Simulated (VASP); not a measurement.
# ZrGe2S in VASP: further runs

One slab, ZrGe2S, is run at these levels: PBE; tasks: single point.

All numbers are computed with VASP 6.6.1; they aren't measurements. Logs are shortened: lines on timing, memory, paths and dates and some standing lists are left out, and cuts for length are marked.

## 1. The slab as given

The cell holds a slab with vacuum, 8 atoms: a = 3.626 Å, b = 3.626 Å, c = 23.019 Å, α = 90.00°, β = 90.00°, γ = 90.00°.

## 2. Single point, PBE

Input file INCAR:

```
PREC = Accurate ; ENCUT = 900
EDIFF = 1E-7 ; ISMEAR = -1
SIGMA = 0.05 ; LREAL = False
LASPH = True ; NELM = 80
ALGO = Normal ; ISIF = 2
LWAVE = False ; LCHARG = False
LDIPOL = True ; IDIPOL = 3
DIPOL = 0.5 0.5 0.500 ; GGA = PE
```

Input file KPOINTS:

```
regular mesh
0
Gamma
  5 5 1
```

Input file POSCAR:

```
ZrGe2S
1.0
    3.6260000000      0.0000000000      0.0000000000
    0.0000000000      3.6260000000      0.0000000000
    0.0000000000      0.0000000000     23.0190000000
Ge Zr S
4 2 2
Direct
    0.0000000000      0.0000000000      0.3258178027
    0.5000000000      0.5000000000      0.3258178027
    0.0000000000      0.0000000000      0.6741821973
    0.5000000000      0.5000000000      0.6741821973
    0.0000000000      0.5000000000      0.4219663756
    0.5000000000      0.0000000000      0.5780336244
    0.5000000000      0.0000000000      0.4574995439
    0.0000000000      0.5000000000      0.5425004561
```

Potentials or basis: VASP PAW PBE potentials, release 64 (Ge_d_GW, Zr_sv_GW, S_GW).

The run is started by

```console
cat potpaw_PBE.64/Ge_d_GW/POTCAR potpaw_PBE.64/Zr_sv_GW/POTCAR potpaw_PBE.64/S_GW/POTCAR > POTCAR
mpirun -np 1 vasp_std > vasp.out
```

OUTCAR:

```text
PREC = Accurate
   ENCUT = 900
   EDIFF = 1E-7
   ISMEAR = -1
   LREAL = False
   LASPH = True
   NELM = 80
   ISIF = 2
   GGA = PE

 ion  position               nearest neighbor table
   1  0.000  0.000  0.326-   2 2.56   2 2.56   2 2.56   2 2.56   5 2.86   5 2.86
   2  0.500  0.500  0.326-   1 2.56   1 2.56   1 2.56   1 2.56   5 2.86   5 2.86
   3  0.000  0.000  0.674-   4 2.56   4 2.56   4 2.56   4 2.56   6 2.86   6 2.86
   4  0.500  0.500  0.674-   3 2.56   3 2.56   3 2.56   3 2.56   6 2.86   6 2.86
   5  0.000  0.500  0.422-   1 2.86   2 2.86   1 2.86   2 2.86
   6  0.500  0.000  0.578-   3 2.86   4 2.86   4 2.86   3 2.86
   7  0.500  0.000  0.457-
   8  0.000  0.500  0.543-

  LATTYP: Found a simple tetragonal cell.
 ALAT       =     3.6260000000
 C/A-ratio  =     6.3483177055

  Lattice vectors:

 A1 = (   3.6260000000,   0.0000000000,   0.0000000000)
 A2 = (   0.0000000000,   3.6260000000,   0.0000000000)
 A3 = (   0.0000000000,   0.0000000000,  23.0190000000)

Analysis of symmetry for initial positions (statically):
=====================================================================
 Subroutine PRICEL returns:
 Original cell was already a primitive cell.

 Routine SETGRP: Setting up the symmetry group for a
 simple tetragonal supercell.

 Subroutine GETGRP returns: Found 16 space group operations
 (whereof  8 operations were pure point group operations)
 out of a pool of 16 trial point group operations.

The static configuration has the point symmetry D_2d.
 The point group associated with its full space group is D_4h.

Analysis of symmetry for dynamics (positions and initial velocities):
=====================================================================
 Subroutine PRICEL returns:
 Original cell was already a primitive cell.

 Routine SETGRP: Setting up the symmetry group for a
 simple tetragonal supercell.

 Subroutine GETGRP returns: Found 16 space group operations
 (whereof  8 operations were pure point group operations)
 out of a pool of 16 trial point group operations.

The dynamic configuration has the point symmetry D_2d.
 The point group associated with its full space group is D_4h.

 Subroutine INISYM returns: Found 16 space group operations
 (whereof  8 operations are pure point group operations),
 and found     1 'primitive' translations

----------------------------------------------------------------------------------------

                                     Primitive cell

  volume of cell :     302.6510

  direct lattice vectors                    reciprocal lattice vectors
     3.626000000  0.000000000  0.000000000     0.275785990  0.000000000  0.000000000
     0.000000000  3.626000000  0.000000000     0.000000000  0.275785990  0.000000000
     0.000000000  0.000000000 23.019000000     0.000000000  0.000000000  0.043442374

  length of vectors
     3.626000000  3.626000000 23.019000000     0.275785990  0.275785990  0.043442374

  position of ions in fractional coordinates (direct lattice)
     0.000000000  0.000000000  0.325817803
     0.500000000  0.500000000  0.325817803
     0.000000000  0.000000000  0.674182197
     0.500000000  0.500000000  0.674182197
     0.000000000  0.500000000  0.421966376
     0.500000000  0.000000000  0.578033624
     0.500000000  0.000000000  0.457499544
     0.000000000  0.500000000  0.542500456

  ion indices of the primitive-cell ions
   primitive index   ion index
                 1           1
                 2           2
                 3           3
                 4           4
                 5           5
                 6           6
                 7           7
                 8           8

----------------------------------------------------------------------------------------

 KPOINTS: regular mesh

Automatic generation of k-mesh.
 Grid dimensions read from file:
 generate k-points for:    5    5    1

 Generating k-lattice:

  Cartesian coordinates                     Fractional coordinates (reciprocal lattice)
     0.055157198  0.000000000  0.000000000     0.200000000  0.000000000  0.000000000
     0.000000000  0.055157198  0.000000000     0.000000000  0.200000000  0.000000000
     0.000000000  0.000000000  0.043442374     0.000000000  0.000000000  1.000000000

  Length of vectors
     0.055157198  0.055157198  0.043442374

  Shift w.r.t. Gamma in fractional coordinates (k-lattice)
     0.000000000  0.000000000  0.000000000

 Subroutine IBZKPT returns following result:
 ===========================================

 Found      6 irreducible k-points:

 Following reciprocal coordinates:
            Coordinates               Weight
  0.000000  0.000000  0.000000      1.000000
  0.200000  0.000000  0.000000      4.000000
  0.400000  0.000000  0.000000      4.000000
  0.200000  0.200000  0.000000      4.000000
  0.400000  0.200000  0.000000      8.000000
  0.400000  0.400000  0.000000      4.000000
   k-points           NKPTS =      6   k-points in BZ     NKDIM =      6   number of bands    NBANDS=     55
   number of dos      NEDOS =    301   number of ions     NIONS =      8
   total plane-waves  NPLWV = 311040
   dimension x,y,z NGX =    36 NGY =   36 NGZ =  240
   dimension x,y,z NGXF=    72 NGYF=   72 NGZF=  480
   ions per type =               4   2   2
   NGX,Y,Z   is equivalent  to a cutoff of  16.51, 16.51, 17.33 a.u.
   NGXF,Y,Z  is equivalent  to a cutoff of  33.01, 33.01, 34.67 a.u.
 SYSTEM =  unknown system
   PREC   = accura    normal or accurate (medium, high low for compatibility)
   ISTART =      0    job   : 0-new  1-cont  2-samecut
   ICHARG =      2    charge: 1-file 2-atom 10-const
   ISPIN  =      1    spin polarized calculation?
   LNONCOLLINEAR =      F non collinear calculations
   LSORBIT =      F    spin-orbit coupling
   LASPH  =      T    aspherical Exc in radial PAW
   ENCUT  =  900.0 eV  66.15 Ry    8.13 a.u.   8.87  8.87 56.31*2*pi/ulx,y,z
   NELM   =     80;   NELMIN=  2; NELMDL= -5     # of ELM steps
   EDIFF  = 0.1E-06   stopping-criterion for ELM
   LREAL  =      F    real-space projection
   EDIFFG = 0.1E-05   stopping-criterion for IOM
   NSW    =      0    number of steps for IOM
   IBRION =     -1    ionic relax: 0-MD 1-quasi-New 2-CG
   NFREE  =      0    steps in history (QN), initial steepest desc. (CG)
   ISIF   =      2    stress and relaxation
   ISYM   =      2    0-nonsym 1-usesym 2-fastsym
   POTIM  = 0.5000    time-step for ionic-motion
   TEBEG  =    0.0;   TEEND  =   0.0 temperature during run
   PSTRESS=    0.0 pullay stress
   NELECT =      92.0000    total number of electrons
   NUPDOWN=      -1.0000    fix difference up-down
   EMIN   =  10.00;   EMAX   =-10.00  energy-range for DOS
   EFERMI =   0.00;   METHOD = LEGACY
   ISMEAR =    -1;   SIGMA  =   0.05  broadening in eV -4-tet -1-fermi 0-gaus
   EFERMI_NEDOS =   21; number of points for ismear=-14 and -15
   IALGO  =     38    algorithm
   IMIX   =      4    mixing-type and parameters
     AMIX     =   0.40;   BMIX     =  1.00
     AMIX_MAG =   1.60;   BMIX_MAG =  1.00
  volume/ion in A,a.u.               =      37.83       255.30
  Fermi-wavevector in a.u.,A,eV,Ry     =   1.100754  2.080123 16.485613  1.211658
  Thomas-Fermi vector in A             =   2.237170
   LORBIT       =      0    0 simple, 1 ext, 2 COOP (PROOUT), +10 PAW based schemes
   GGA     = PE    functional components
   LHFCALC =     F    Hartree Fock is set to
   AEXX    =    0.0000 exact exchange contribution
   IVDW    =     0    specifies the selected vdW correction
   LEPSILON=     F    determine dielectric tensor
   LRPA    =     F    only Hartree local field effects (RPA)
 non-spin polarized calculation
  energy-cutoff  :      900.00
  volume of cell :      302.65
 maximum number of plane-waves:     18612
 NGX is ok and might be reduce to    36
   NGX = 17   NGY = 17   NGZ =113

 dipolmoment           0.000000      0.000000      0.000000 electrons x Angstroem

 number of electron      91.9999991 magnetization

 dipolmoment           0.000000      0.000000     -0.000000 electrons x Angstroem

 Free energy of the ion-electron system (eV)
  ---------------------------------------------------
  ext. energy  EPLUGINS =         0.00000000
  ---------------------------------------------------
  free energy    TOTEN  =       -51.21132552 eV

  energy without entropy =      -51.15937720  energy(sigma->0) =      -51.18535136

 E-fermi :   0.4663     XC(G=0):  -6.0371

 val. band max:        0.4647256716   @ k =   0.4000   0.0000   0.0000
 cond. band min:       0.5464258117   @ k =   0.4000   0.2000   0.0000
 fundamental gap:      0.0817001401
 Fermi energy:         0.4662850574

 k-point     1 :       0.0000    0.0000    0.0000
  band No.  band energies     occupation
      1     -48.6209      2.00000
      2     -48.6193      2.00000
      3     -26.7453      2.00000
      4     -26.7004      2.00000
      5     -26.6144      2.00000
      6     -26.6144      2.00000
[... 47 lines left out ...]
     54       3.6832      0.00000
     55       3.6995      0.00000

 k-point     2 :       0.2000    0.0000    0.0000
  band No.  band energies     occupation
      1     -48.6170      2.00000
      2     -48.6157      2.00000
      3     -26.7365      2.00000
      4     -26.6979      2.00000
      5     -26.6834      2.00000
      6     -26.6765      2.00000
[... 47 lines left out ...]
     54       3.7781      0.00000
     55       4.1943      0.00000

 k-point     3 :       0.4000    0.0000    0.0000
  band No.  band energies     occupation
      1     -48.6104      2.00000
      2     -48.6099      2.00000
      3     -26.7972      2.00000
      4     -26.7966      2.00000
      5     -26.7053      2.00000
      6     -26.6937      2.00000
[... 47 lines left out ...]
     54       4.0036      0.00000
     55       4.0894      0.00000

 k-point     4 :       0.2000    0.2000    0.0000
  band No.  band energies     occupation
      1     -48.6131      2.00000
      2     -48.6120      2.00000
      3     -26.7272      2.00000
      4     -26.6939      2.00000
      5     -26.6765      2.00000
      6     -26.6725      2.00000
[... 47 lines left out ...]
     54       3.8616      0.00000
     55       4.5410      0.00000

 k-point     5 :       0.4000    0.2000    0.0000
  band No.  band energies     occupation
      1     -48.6067      2.00000
      2     -48.6063      2.00000
      3     -26.7824      2.00000
      4     -26.7817      2.00000
      5     -26.6986      2.00000
      6     -26.6887      2.00000
[... 47 lines left out ...]
     54       4.0626      0.00000
     55       4.3234      0.00000

 k-point     6 :       0.4000    0.4000    0.0000
  band No.  band energies     occupation
      1     -48.6006      2.00000
      2     -48.6005      2.00000
      3     -26.7640      2.00000
      4     -26.7594      2.00000
      5     -26.7546      2.00000
      6     -26.7496      2.00000
[... 47 lines left out ...]
     54       4.2629      0.00000
     55       5.3264      0.00000

------------------------ aborting loop because EDIFF is reached ----------------------------------------

 vacuum level on the upper side and lower side of the slab       (xc-potential included)        -0.080        -0.080

  FORCE on cell =-STRESS in cart. coord.  units (eV):
  Direction    XX          YY          ZZ          XY          YZ          ZX
  --------------------------------------------------------------------------------------
  -------------------------------------------------------------------------------------
  Total        2.1299821      2.1299821      3.4020212      0.0000000      0.0000000     -0.0000000
  in kB       11.2757255     11.2757255     18.0096613      0.0000000      0.0000000     -0.0000000
  external PRESSURE =      13.5203707 kB  Pullay stress =       0.0000000 kB

 VOLUME and BASIS-vectors are now :
 -----------------------------------------------------------------------------
  energy-cutoff  :      900.00
  volume of cell :      302.65
      direct lattice vectors                 reciprocal lattice vectors
     3.626000000  0.000000000  0.000000000     0.275785990  0.000000000  0.000000000
     0.000000000  3.626000000  0.000000000     0.000000000  0.275785990  0.000000000
     0.000000000  0.000000000 23.019000000     0.000000000  0.000000000  0.043442374

 POSITION                                       TOTAL-FORCE (eV/Angst)
 -----------------------------------------------------------------------------------
      0.00000      0.00000      7.50000        -0.000000     -0.000000     -0.521472
      1.81300      1.81300      7.50000         0.000000     -0.000000     -0.521472
      0.00000      0.00000     15.51900        -0.000000     -0.000000      0.521472
      1.81300      1.81300     15.51900        -0.000000      0.000000      0.521472
      0.00000      1.81300      9.71324        -0.000000     -0.000000      1.366544
      1.81300      0.00000     13.30576        -0.000000      0.000000     -1.366544
      1.81300      0.00000     10.53118         0.000000      0.000000     -0.010086
      0.00000      1.81300     12.48782        -0.000000     -0.000000      0.010086
 -----------------------------------------------------------------------------------
    total drift:                                0.000000     -0.000000      0.000000

  FREE ENERGIE OF THE ION-ELECTRON SYSTEM (eV)
  ---------------------------------------------------
  free  energy   TOTEN  =       -51.2113255208 eV

  energy  without entropy=      -51.1593771963  energy(sigma->0) =      -51.18535136

 vacuum level on the upper side and lower side of the slab         5.599         5.599
```

Run time: 6.2 min. Hardware: 1 thread of Intel Xeon 6975P-C (Granite Rapids), shared host; peak memory 0.79 GiB.

Results:

- Free energy: -51.2113 eV
- Largest force: 1.367 eV/Å
- Band gap on the k mesh: none (metal or under the smearing width)

Forces in eV/Å, atoms in the order of the input:
```
Ge   0.000  0.000 -0.521
Ge   0.000  0.000 -0.521
Ge   0.000  0.000  0.521
Ge   0.000  0.000  0.521
Zr   0.000  0.000  1.367
Zr   0.000  0.000 -1.367
S    0.000  0.000 -0.010
S    0.000  0.000  0.010
```

(Part 1 of 2 ends here.)
